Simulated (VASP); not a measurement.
# Ba8Zn4F23 (a cell with a defect) (V_F hop (3.0 A)) in VASP: notebook

Ba8Zn4F23 (a cell with a defect) (V_F hop (3.0 A)) is run at these levels: PBEsol; tasks: single point.

All numbers are computed with VASP 6.6.1; they aren't measurements. Logs are shortened: lines on timing, memory, paths and dates and some standing lists are left out, and cuts for length are marked.

## (1) The cell of the first run

The cell holds a defect, 35 atoms: a = 8.214 Å, b = 8.214 Å, c = 8.445 Å, α = 104.07°, β = 104.07°, γ = 90.00°.

## (2) Single point, PBEsol

File INCAR:

```
PREC = Accurate ; ENCUT = 520
EDIFF = 1E-6 ; ISMEAR = 0
SIGMA = 0.01 ; LREAL = Auto
LASPH = T ; NELM = 80
ALGO = Normal ; ISIF = 2
LWAVE = F ; LCHARG = F
GGA = PS ; NELECT = 288.0
NBANDS = 168
```

File KPOINTS:

```
Automatic mesh
0
Gamma
  1 1 1
```

File POSCAR:

```
Ba8Zn4F23
1.0
    0.0000000000     -8.2140350200      0.0000000000
    8.2140350200      0.0000000000      0.0000000000
   -2.0535087500      2.0535087500      7.9298140800
Ba Zn F
8 4 23
Direct
    0.4113693215      0.4238208145      0.7057539992
    0.0808041980      0.0775884825      0.2924874375
    0.4117140692      0.9336577899      0.7015673941
    0.0690969422      0.5756842638      0.3117462749
    0.9307323562      0.4166633280      0.7053445319
    0.5790963348      0.0825721551      0.3223383265
    0.9330812289      0.9323927731      0.6969879677
    0.5705598612      0.5769394299      0.3168054099
    0.2546228286      0.2522573651      0.0050429934
    0.2524244913      0.7488325283     -0.0031192408
    0.7499625110      0.2498110033     -0.0064551324
    0.7536326848      0.7508766702      0.0126769681
    0.3310700799      0.3015647272      0.2461884958
    0.1770892218      0.1963172869      0.7609970346
    0.2155822839     -0.0029376026     -0.0102183985
    0.1189754879      0.3699229206      0.4923328543
    0.3720435489      0.1289420774      0.5051104553
    0.0087018941      0.2903660207      0.0283464401
    0.3338942710      0.8205042003      0.2353519239
    0.1782703168      0.6824667307      0.7574477711
    0.2929215592      0.5033860868      0.0092314901
    0.1225459803      0.8770914607      0.4889397104
    0.3723444407      0.6280936547      0.5126543900
   -0.0044411595      0.7179427828      0.0057794545
    0.7867046418      0.3253337089      0.2316223283
    0.7152465131      0.1784099901      0.7562660284
    0.7873217164     -0.0165041723     -0.0106480428
    0.6277789882      0.3874080870      0.5258246862
    0.8793501004      0.1240307008      0.4897566274
    0.4969792508      0.2132748358     -0.0273629366
    0.7873830134      0.7937771912      0.2506873402
    0.7198283916      0.5013396713     -0.0564966587
    0.6254225136      0.8715544080      0.5242214960
    0.8704961133      0.6274542958      0.5191322216
    0.5050406399      0.7615602426     -0.0552914603
```

Potentials or basis: VASP PAW PBE potentials, release 64 (Ba_sv, Zn, F).

On the command line:

```
$ cat potpaw_PBE.64/Ba_sv/POTCAR potpaw_PBE.64/Zn/POTCAR potpaw_PBE.64/F/POTCAR > POTCAR
$ mpirun -np 1 vasp_gam > vasp.out
```

OUTCAR:

```text
PREC = Accurate
   ENCUT = 520
   EDIFF = 1E-6
   ISMEAR = 0
   LREAL = Auto
   LASPH = T
   NELM = 80
   ISIF = 2
   GGA = PS
   NELECT = 288.0

 ion  position               nearest neighbor table
   1  0.411  0.424  0.706-  17 2.57  28 2.58  23 2.58  16 2.59  32 2.79  14 2.88  20 2.89  21 2.89
                            35 2.98  30 3.11  26 3.22  10 3.64   9 3.65  11 3.75  12 3.86   5 3.95
   2  0.081  0.078  0.292-  16 2.55  22 2.58  17 2.58  29 2.59  13 2.92  15 2.96  27 3.00  19 3.00
                            18 3.10  25 3.19  31 3.25  24 3.28   9 3.66  12 3.72  10 3.73  11 3.76
   3  0.412  0.934  0.702-  17 2.54  33 2.55  22 2.57  23 2.60  35 2.73  30 2.77  14 2.93  20 3.01
                            26 3.08  15 3.18   9 3.66  10 3.70  11 3.75   7 3.92   1 4.02   1 4.20
   4  0.069  0.576  0.312-  16 2.51  22 2.54  23 2.62  34 2.63  18 2.86  25 2.94  31 2.95  24 3.02
                            13 3.16  19 3.24  12 3.71  11 3.79   9 3.83  10 3.89   2 4.06   8 4.11
   5  0.931  0.417  0.705-  28 2.56  34 2.58  29 2.60  16 2.61  14 2.75  26 2.82  20 2.86  32 2.92
                            24 3.02  18 3.07  11 3.66   9 3.70  10 3.75  12 3.84   1 3.95   7 3.96
   6  0.579  0.083  0.322-  29 2.50  17 2.53  28 2.64  33 2.68  13 2.78  19 2.78  31 2.95  25 2.97
                            30 3.30   9 3.82  12 3.83  10 3.88   2 4.04   8 4.07   8 4.14   7 4.17
   7  0.933  0.932  0.697-  34 2.57  33 2.57  22 2.58  29 2.59  26 2.73  14 2.81  15 2.89  20 2.92
                            27 2.94   9 3.74  11 3.74  10 3.77   3 3.92   5 3.96   6 4.17   4 4.19
   8  0.571  0.577  0.317-  23 2.56  33 2.58  28 2.59  34 2.60  31 2.76  25 2.80  13 2.85  19 2.88
                            21 2.94   9 3.75  10 3.81  12 3.82   6 4.07   4 4.11   4 4.11   6 4.14
   9  0.255  0.252  0.005-  13 1.92  14 1.94  21 2.08  15 2.09  30 2.09  18 2.09   1 3.65   2 3.66
                             3 3.66   5 3.70   7 3.74   8 3.75   6 3.82   4 3.83
  10  0.252  0.749  0.997-  19 1.90  20 1.90  21 2.07  15 2.07  24 2.15  35 2.23   1 3.64   3 3.70
                             2 3.73   5 3.75   7 3.77   8 3.81   6 3.88   4 3.89
  11  0.750  0.250  0.994-  26 1.89  25 1.90  30 2.06  18 2.09  27 2.20  32 2.21   5 3.66   7 3.74
                             1 3.75   3 3.75   2 3.76   4 3.79
  12  0.754  0.751  0.013-  31 1.90  32 1.99  35 1.99  27 1.99  24 2.02   4 3.71   2 3.72   8 3.82
                             6 3.83   5 3.84   1 3.86
  13  0.331  0.302  0.246-   9 1.92   6 2.78   8 2.85   2 2.92   4 3.16
  14  0.177  0.196  0.761-   9 1.94   5 2.75   7 2.81   1 2.88   3 2.93
  15  0.216  0.997  0.990-  10 2.07   9 2.09   7 2.89   2 2.96   3 3.18
  16  0.119  0.370  0.492-   4 2.51   2 2.55   1 2.59   5 2.61
  17  0.372  0.129  0.505-   6 2.53   3 2.54   1 2.57   2 2.58
  18  0.009  0.290  0.028-  11 2.09   9 2.09   4 2.86   5 3.07   2 3.10
  19  0.334  0.821  0.235-  10 1.90   6 2.78   8 2.88   2 3.00   4 3.24
  20  0.178  0.682  0.757-  10 1.90   5 2.86   1 2.89   7 2.92   3 3.01
  21  0.293  0.503  0.009-  10 2.07   9 2.08   1 2.89   8 2.94
  22  0.123  0.877  0.489-   4 2.54   3 2.57   2 2.58   7 2.58
  23  0.372  0.628  0.513-   8 2.56   1 2.58   3 2.60   4 2.62
  24  0.996  0.718  0.006-  12 2.02  10 2.15   4 3.02   5 3.02   2 3.28
  25  0.787  0.325  0.232-  11 1.90   8 2.80   4 2.94   6 2.97   2 3.19
  26  0.715  0.178  0.756-  11 1.89   7 2.73   5 2.82   3 3.08   1 3.22
  27  0.787  0.983  0.989-  12 1.99  11 2.20   7 2.94   2 3.00
  28  0.628  0.387  0.526-   5 2.56   1 2.58   8 2.59   6 2.64
  29  0.879  0.124  0.490-   6 2.50   2 2.59   7 2.59   5 2.60
  30  0.497  0.213  0.973-  11 2.06   9 2.09   3 2.77   1 3.11   6 3.30
  31  0.787  0.794  0.251-  12 1.90   8 2.76   4 2.95   6 2.95   2 3.25
  32  0.720  0.501  0.944-  12 1.99  11 2.21   1 2.79   5 2.92
  33  0.625  0.872  0.524-   3 2.55   7 2.57   8 2.58   6 2.68
  34  0.870  0.627  0.519-   7 2.57   5 2.58   8 2.60   4 2.63
  35  0.505  0.762  0.945-  12 1.99  10 2.23   3 2.73   1 2.98

  LATTYP: Found a base centered monoclinic cell.
 ALAT       =    11.6163997271
 B/A-ratio  =     1.0000000000
 C/A-ratio  =     0.7269778388
 COS(beta)  =    -0.3438894366

  Lattice vectors:

 A1 = (   0.0000000000,  -8.2140350200,   0.0000000000)
 A2 = (   8.2140350200,   0.0000000000,   0.0000000000)
 A3 = (  -2.0535087500,   2.0535087500,   7.9298140800)

Analysis of symmetry for initial positions (statically):
=====================================================================
 Subroutine PRICEL returns:
 Original cell was already a primitive cell.

 Routine SETGRP: Setting up the symmetry group for a
 base centered monoclinic supercell.

 Subroutine GETGRP returns: Found  1 space group operations
 (whereof  1 operations were pure point group operations)
 out of a pool of  4 trial point group operations.

The static configuration has the point symmetry C_1 .

Analysis of symmetry for dynamics (positions and initial velocities):
=====================================================================
 Subroutine PRICEL returns:
 Original cell was already a primitive cell.

 Routine SETGRP: Setting up the symmetry group for a
[... 113 lines left out ...]
     0.121742846  0.000000000  0.031526590     0.000000000  1.000000000  0.000000000
     0.000000000  0.000000000  0.126106361     0.000000000  0.000000000  1.000000000

  Length of vectors
     0.125758683  0.125758683  0.126106361

  Shift w.r.t. Gamma in fractional coordinates (k-lattice)
     0.000000000  0.000000000  0.000000000

 Subroutine IBZKPT returns following result:
 ===========================================

 Found      1 irreducible k-points:

 Following reciprocal coordinates:
            Coordinates               Weight
  0.000000  0.000000  0.000000      1.000000
   k-points           NKPTS =      1   k-points in BZ     NKDIM =      1   number of bands    NBANDS=    168
   number of dos      NEDOS =    301   number of ions     NIONS =     35
   total plane-waves  NPLWV = 262144
   dimension x,y,z NGX =    64 NGY =   64 NGZ =   64
   dimension x,y,z NGXF=   128 NGYF=  128 NGZF=  128
   ions per type =               8   4  23
   NGX,Y,Z   is equivalent  to a cutoff of  12.95, 12.95, 12.60 a.u.
   NGXF,Y,Z  is equivalent  to a cutoff of  25.91, 25.91, 25.20 a.u.
 SYSTEM =  unknown system
   PREC   = accura    normal or accurate (medium, high low for compatibility)
   ISTART =      0    job   : 0-new  1-cont  2-samecut
   ICHARG =      2    charge: 1-file 2-atom 10-const
   ISPIN  =      1    spin polarized calculation?
   LNONCOLLINEAR =      F non collinear calculations
   LSORBIT =      F    spin-orbit coupling
   LASPH  =      T    aspherical Exc in radial PAW
   ENCUT  =  520.0 eV  38.22 Ry    6.18 a.u.  15.27 15.27 15.70*2*pi/ulx,y,z
   NELM   =     80;   NELMIN=  2; NELMDL= -5     # of ELM steps
   EDIFF  = 0.1E-05   stopping-criterion for ELM
   LREAL  =      T    real-space projection
   EDIFFG = 0.1E-04   stopping-criterion for IOM
   NSW    =      0    number of steps for IOM
   IBRION =     -1    ionic relax: 0-MD 1-quasi-New 2-CG
   NFREE  =      0    steps in history (QN), initial steepest desc. (CG)
   ISIF   =      2    stress and relaxation
   ISYM   =      2    0-nonsym 1-usesym 2-fastsym
   POTIM  = 0.5000    time-step for ionic-motion
   TEBEG  =    0.0;   TEEND  =   0.0 temperature during run
   PSTRESS=    0.0 pullay stress
   NELECT =     288.0000    total number of electrons
   NUPDOWN=      -1.0000    fix difference up-down
   EMIN   =  10.00;   EMAX   =-10.00  energy-range for DOS
   EFERMI =   0.00;   METHOD = LEGACY
   ISMEAR =     0;   SIGMA  =   0.01  broadening in eV -4-tet -1-fermi 0-gaus
   EFERMI_NEDOS =   21; number of points for ismear=-14 and -15
   IALGO  =     38    algorithm
   IMIX   =      4    mixing-type and parameters
     AMIX     =   0.40;   BMIX     =  1.00
     AMIX_MAG =   1.60;   BMIX_MAG =  1.00
  volume/ion in A,a.u.               =      15.29       103.16
  Fermi-wavevector in a.u.,A,eV,Ry     =   1.331722  2.516590 24.129713  1.773484
  Thomas-Fermi vector in A             =   2.460712
   LORBIT       =      0    0 simple, 1 ext, 2 COOP (PROOUT), +10 PAW based schemes
   GGA     = PS    functional components
   LHFCALC =     F    Hartree Fock is set to
   AEXX    =    0.0000 exact exchange contribution
   IVDW    =     0    specifies the selected vdW correction
   LEPSILON=     F    determine dielectric tensor
   LRPA    =     F    only Hartree local field effects (RPA)
 non-spin polarized calculation
 Gauss-broadening in eV      SIGMA  =   0.01
  energy-cutoff  :      520.00
  volume of cell :      535.03
 maximum number of plane-waves:      7196
 NGX is ok and might be reduce to    64
   NGX = 31   NGY = 31   NGZ = 31

 number of electron     288.0000038 magnetization

 Free energy of the ion-electron system (eV)
  ---------------------------------------------------
  ext. energy  EPLUGINS =         0.00000000
  ---------------------------------------------------
  free energy    TOTEN  =      -186.64282508 eV

  energy without entropy =     -186.64282508  energy(sigma->0) =     -186.64282508

 E-fermi :  -0.3203     XC(G=0): -10.0535

 val. band max:       -0.3864723517   @ k =   0.0000   0.0000   0.0000
 cond. band min:       3.9629910513   @ k =   0.0000   0.0000   0.0000
 fundamental gap:      4.3494634030
 Fermi energy:        -0.3202805336

 k-point     1 :       0.0000    0.0000    0.0000
  band No.  band energies     occupation
      1     -24.5588      2.00000
      2     -24.3658      2.00000
      3     -24.3342      2.00000
      4     -24.2638      2.00000
      5     -24.2174      2.00000
      6     -24.2127      2.00000
[... 148 lines left out ...]
    155       7.1063      0.00000
    156       7.2383      0.00000
 [bands above 156 left out]

------------------------ aborting loop because EDIFF is reached ----------------------------------------

  FORCE on cell =-STRESS in cart. coord.  units (eV):
  Direction    XX          YY          ZZ          XY          YZ          ZX
  --------------------------------------------------------------------------------------
  -------------------------------------------------------------------------------------
  Total       -0.8137880     -0.4739272      0.8417492      0.0721130     -0.7672469      0.1266460
  in kB       -2.4369452     -1.4192083      2.5206768      0.2159475     -2.2975745      0.3792504
  external PRESSURE =      -0.4451589 kB  Pullay stress =       0.0000000 kB

 VOLUME and BASIS-vectors are now :
 -----------------------------------------------------------------------------
  energy-cutoff  :      520.00
  volume of cell :      535.03
      direct lattice vectors                 reciprocal lattice vectors
     0.000000000 -8.214035020  0.000000000     0.000000000 -0.121742846  0.031526590
     8.214035020  0.000000000  0.000000000     0.121742846  0.000000000  0.031526590
    -2.053508750  2.053508750  7.929814080     0.000000000  0.000000000  0.126106361

 POSITION                                       TOTAL-FORCE (eV/Angst)
 -----------------------------------------------------------------------------------
      2.03201     -1.92973      5.59650        -0.009088      0.004617      0.140915
      0.03669     -0.06310      2.31937        -0.017589      0.013241     -0.184734
      6.22842     -1.94116      5.56330        -0.007169      0.016956      0.144836
      4.08852      0.07261      2.47209         0.022401     -0.008240     -0.178918
      1.97406     -6.19664      5.59325         0.008776     -0.015488      0.159061
      0.01633     -4.09479      2.55608        -0.008817     -0.014313     -0.187221
[... 27 lines left out ...]
      4.08789     -6.08424      4.11662        -0.006064     -0.001332     -0.008949
      4.31552     -2.20845      7.49136        -0.018684      0.036819      0.027685
 -----------------------------------------------------------------------------------
    total drift:                               -0.004155      0.006518      0.006746

  FREE ENERGIE OF THE ION-ELECTRON SYSTEM (eV)
  ---------------------------------------------------
  free  energy   TOTEN  =      -186.6428250766 eV

  energy  without entropy=     -186.6428250766  energy(sigma->0) =     -186.64282508
```

It took 3.1 min on 1 thread of Intel Xeon Platinum 8488C (Sapphire Rapids), shared host; peak memory 0.56 GiB.

What came out:

```
Free energy   : -186.6428 eV
Largest force : 0.188 eV/Å
```

Forces in eV/Å, atoms in the order of the input:
```
Ba  -0.009  0.005  0.141
Ba  -0.018  0.013 -0.185
Ba  -0.007  0.017  0.145
Ba   0.022 -0.008 -0.179
Ba   0.009 -0.015  0.159
Ba  -0.009 -0.014 -0.187
Ba  -0.017 -0.016  0.156
Ba  -0.003 -0.003 -0.183
Zn  -0.002  0.002 -0.004
Zn   0.004 -0.007  0.009
Zn   0.002 -0.002  0.009
Zn   0.005 -0.008 -0.060
F    0.013  0.017  0.079
F   -0.007 -0.016 -0.064
F    0.000 -0.012  0.004
F   -0.021  0.011  0.034
F    0.012  0.012 -0.006
F   -0.005 -0.001 -0.016
F   -0.012  0.017  0.085
F    0.009 -0.002 -0.090
F    0.000  0.011  0.010
F    0.021 -0.006  0.003
F    0.002  0.013  0.006
F    0.003 -0.027 -0.013
F   -0.012 -0.002  0.086
F    0.007  0.035 -0.094
F    0.041  0.007 -0.008
F   -0.001  0.007 -0.005
F    0.006 -0.040  0.022
F    0.011  0.003  0.028
F    0.011 -0.009  0.095
F   -0.037 -0.012  0.019
F    0.007 -0.004 -0.013
F   -0.006 -0.001 -0.009
F   -0.019  0.037  0.028
```

Levels at points of the mesh, in eV from the Fermi level:
```
           k point  band 140  band 141  band 142  band 143  band 144  band 145  band 146  band 147  band 148  band 149
(0.00, 0.00, 0.00)     -0.92     -0.88     -0.45     -0.09     -0.07      4.28      5.97      6.59      6.79      6.80
```

Caveat: the k points lie up to 0.79 Å⁻¹ apart; the cell carries a net charge on a neutralising background, which shifts energy and pressure; the cell is charged against a uniform background, so pressure and absolute levels hang on convention; the PAW data sets were made with another functional, which shifts forces and pressure a little; spin-orbit coupling is left out, which moves the levels of the heavy elements.

## (3) Single point, PBEsol

File INCAR:

```
  PREC = Accurate
  ENCUT = 520
  EDIFF = 1E-7
  ISMEAR = 0
  SIGMA = 0.01
  LREAL = Auto
  LASPH = True
  NELM = 60
  ALGO = Normal
  ISIF = 2
  LWAVE = False
  LCHARG = True
  GGA = PS
  LELF = True
  LVHAR = True
  NBANDS = 168
  NELECT = 288.0
```

KPOINTS is that of step 2.

File POSCAR:

```
Ba8Zn4F23
1.0
    0.0000000000     -8.2140350200      0.0000000000
    8.2140350200      0.0000000000      0.0000000000
   -2.0535087500      2.0535087500      7.9298140800
Ba Zn F
8 4 23
Direct
    0.4157262983      0.4246745192      0.7098544737
    0.0764415885      0.0815725625      0.2958633048
    0.4134429114      0.9329602972      0.7016486066
    0.0795667645      0.5785645153      0.3099305955
    0.9368749945      0.4217421773      0.7068165714
    0.5800729580      0.0864367621      0.3265993343
    0.9335358962      0.9329364344      0.6965714384
    0.5770050727      0.5781416639      0.3156611208
    0.2542571823      0.2511774535      0.0067574094
    0.2515934220      0.7499460574     -0.0030303359
    0.7489971123      0.2479024627     -0.0042958132
    0.7516236291      0.7522853014      0.0134938851
    0.3405214230      0.3100516235      0.2473624199
    0.1743182444      0.1919406431      0.7629581146
    0.2167063701     -0.0006244540      0.0022160671
    0.1240379123      0.3738476580      0.4944569898
    0.3721104417      0.1316326503      0.5065735413
    0.0105717490      0.2862440580      0.0400493627
    0.3317187087      0.8100672901      0.2358354157
    0.1793788948      0.6921944586      0.7569748722
    0.2788018995      0.5006314870     -0.0012551366
    0.1248469326      0.8789833570      0.4888180178
    0.3771384865      0.6287389478      0.5135545372
   -0.0113996585      0.7129829361     -0.0048897742
    0.7823155005      0.3015245140      0.2342039777
    0.7199048613      0.1927750171      0.7588215738
    0.7755193623     -0.0247252171     -0.0335731705
    0.6336445649      0.4019477198      0.5363243018
    0.8804403330      0.1297476485      0.4965007956
    0.4937145561      0.2128669588     -0.0332642099
    0.7908406769      0.8170044319      0.2524235726
    0.7168747151      0.5043890128     -0.0210186517
    0.6270589956      0.8733261462      0.5240613409
    0.8769495736      0.6276170598      0.5098359128
    0.5020920484      0.7576360039     -0.0541421269
```

Potentials or basis: VASP PAW PBE potentials, release 64 (Ba_sv, Zn, F).

On the command line:

```
$ cat potpaw_PBE.64/Ba_sv/POTCAR potpaw_PBE.64/Zn/POTCAR potpaw_PBE.64/F/POTCAR > POTCAR
$ mpirun -np 1 vasp_gam > vasp.out
```

It took 3.2 min on 1 thread of Intel Xeon Platinum 8488C (Sapphire Rapids), shared host; peak memory 0.56 GiB.

It converged, with:

```yaml
Free_energy: -186.6157 eV
Largest_force: 0.201 eV/Å
```

Forces on the atoms (eV/Å):
```
Ba   0.013  0.035  0.156
Ba  -0.017 -0.016 -0.187
Ba  -0.019  0.017  0.159
Ba   0.000  0.006 -0.173
Ba   0.037 -0.041  0.177
Ba  -0.005  0.008 -0.150
Ba  -0.032 -0.026  0.159
Ba   0.021 -0.006 -0.199
Zn   0.000  0.012 -0.015
Zn   0.000  0.000 -0.005
Zn  -0.004 -0.021  0.026
Zn   0.001 -0.001 -0.053
F    0.011  0.043  0.085
F    0.005 -0.025 -0.069
F    0.010 -0.012 -0.012
F   -0.006  0.014  0.037
F    0.002  0.040 -0.011
F    0.003  0.009 -0.049
F    0.018  0.018  0.105
F    0.003 -0.005 -0.088
F   -0.008 -0.006  0.032
F    0.020  0.003 -0.004
F   -0.013 -0.014  0.015
F    0.014 -0.031  0.014
F    0.029 -0.016  0.091
F   -0.012  0.041 -0.112
F    0.052  0.001  0.011
F   -0.090  0.008 -0.113
F   -0.003 -0.043  0.023
F    0.028 -0.006  0.050
F   -0.005 -0.010  0.109
F   -0.035 -0.018 -0.036
F    0.008 -0.001 -0.003
F   -0.018  0.018  0.013
F   -0.010  0.022  0.017
```

Levels at points of the mesh, in eV from the Fermi level:
| k point | band 140 | band 141 | band 142 | band 143 | band 144 | band 145 | band 146 | band 147 | band 148 | band 149 |
| --- | --- | --- | --- | --- | --- | --- | --- | --- | --- | --- |
| (0.00, 0.00, 0.00) | -0.98 | -0.92 | -0.48 | -0.14 | -0.11 | 4.24 | 5.91 | 6.53 | 6.72 | 6.78 |

Caveat: the k points lie up to 0.79 Å⁻¹ apart; the cell carries a net charge on a neutralising background, which shifts energy and pressure; the cell is charged against a uniform background, so pressure and absolute levels hang on convention; the PAW data sets were made with another functional, which shifts forces and pressure a little; spin-orbit coupling is left out, which moves the levels of the heavy elements.

(Continued in part 2 of 2.)
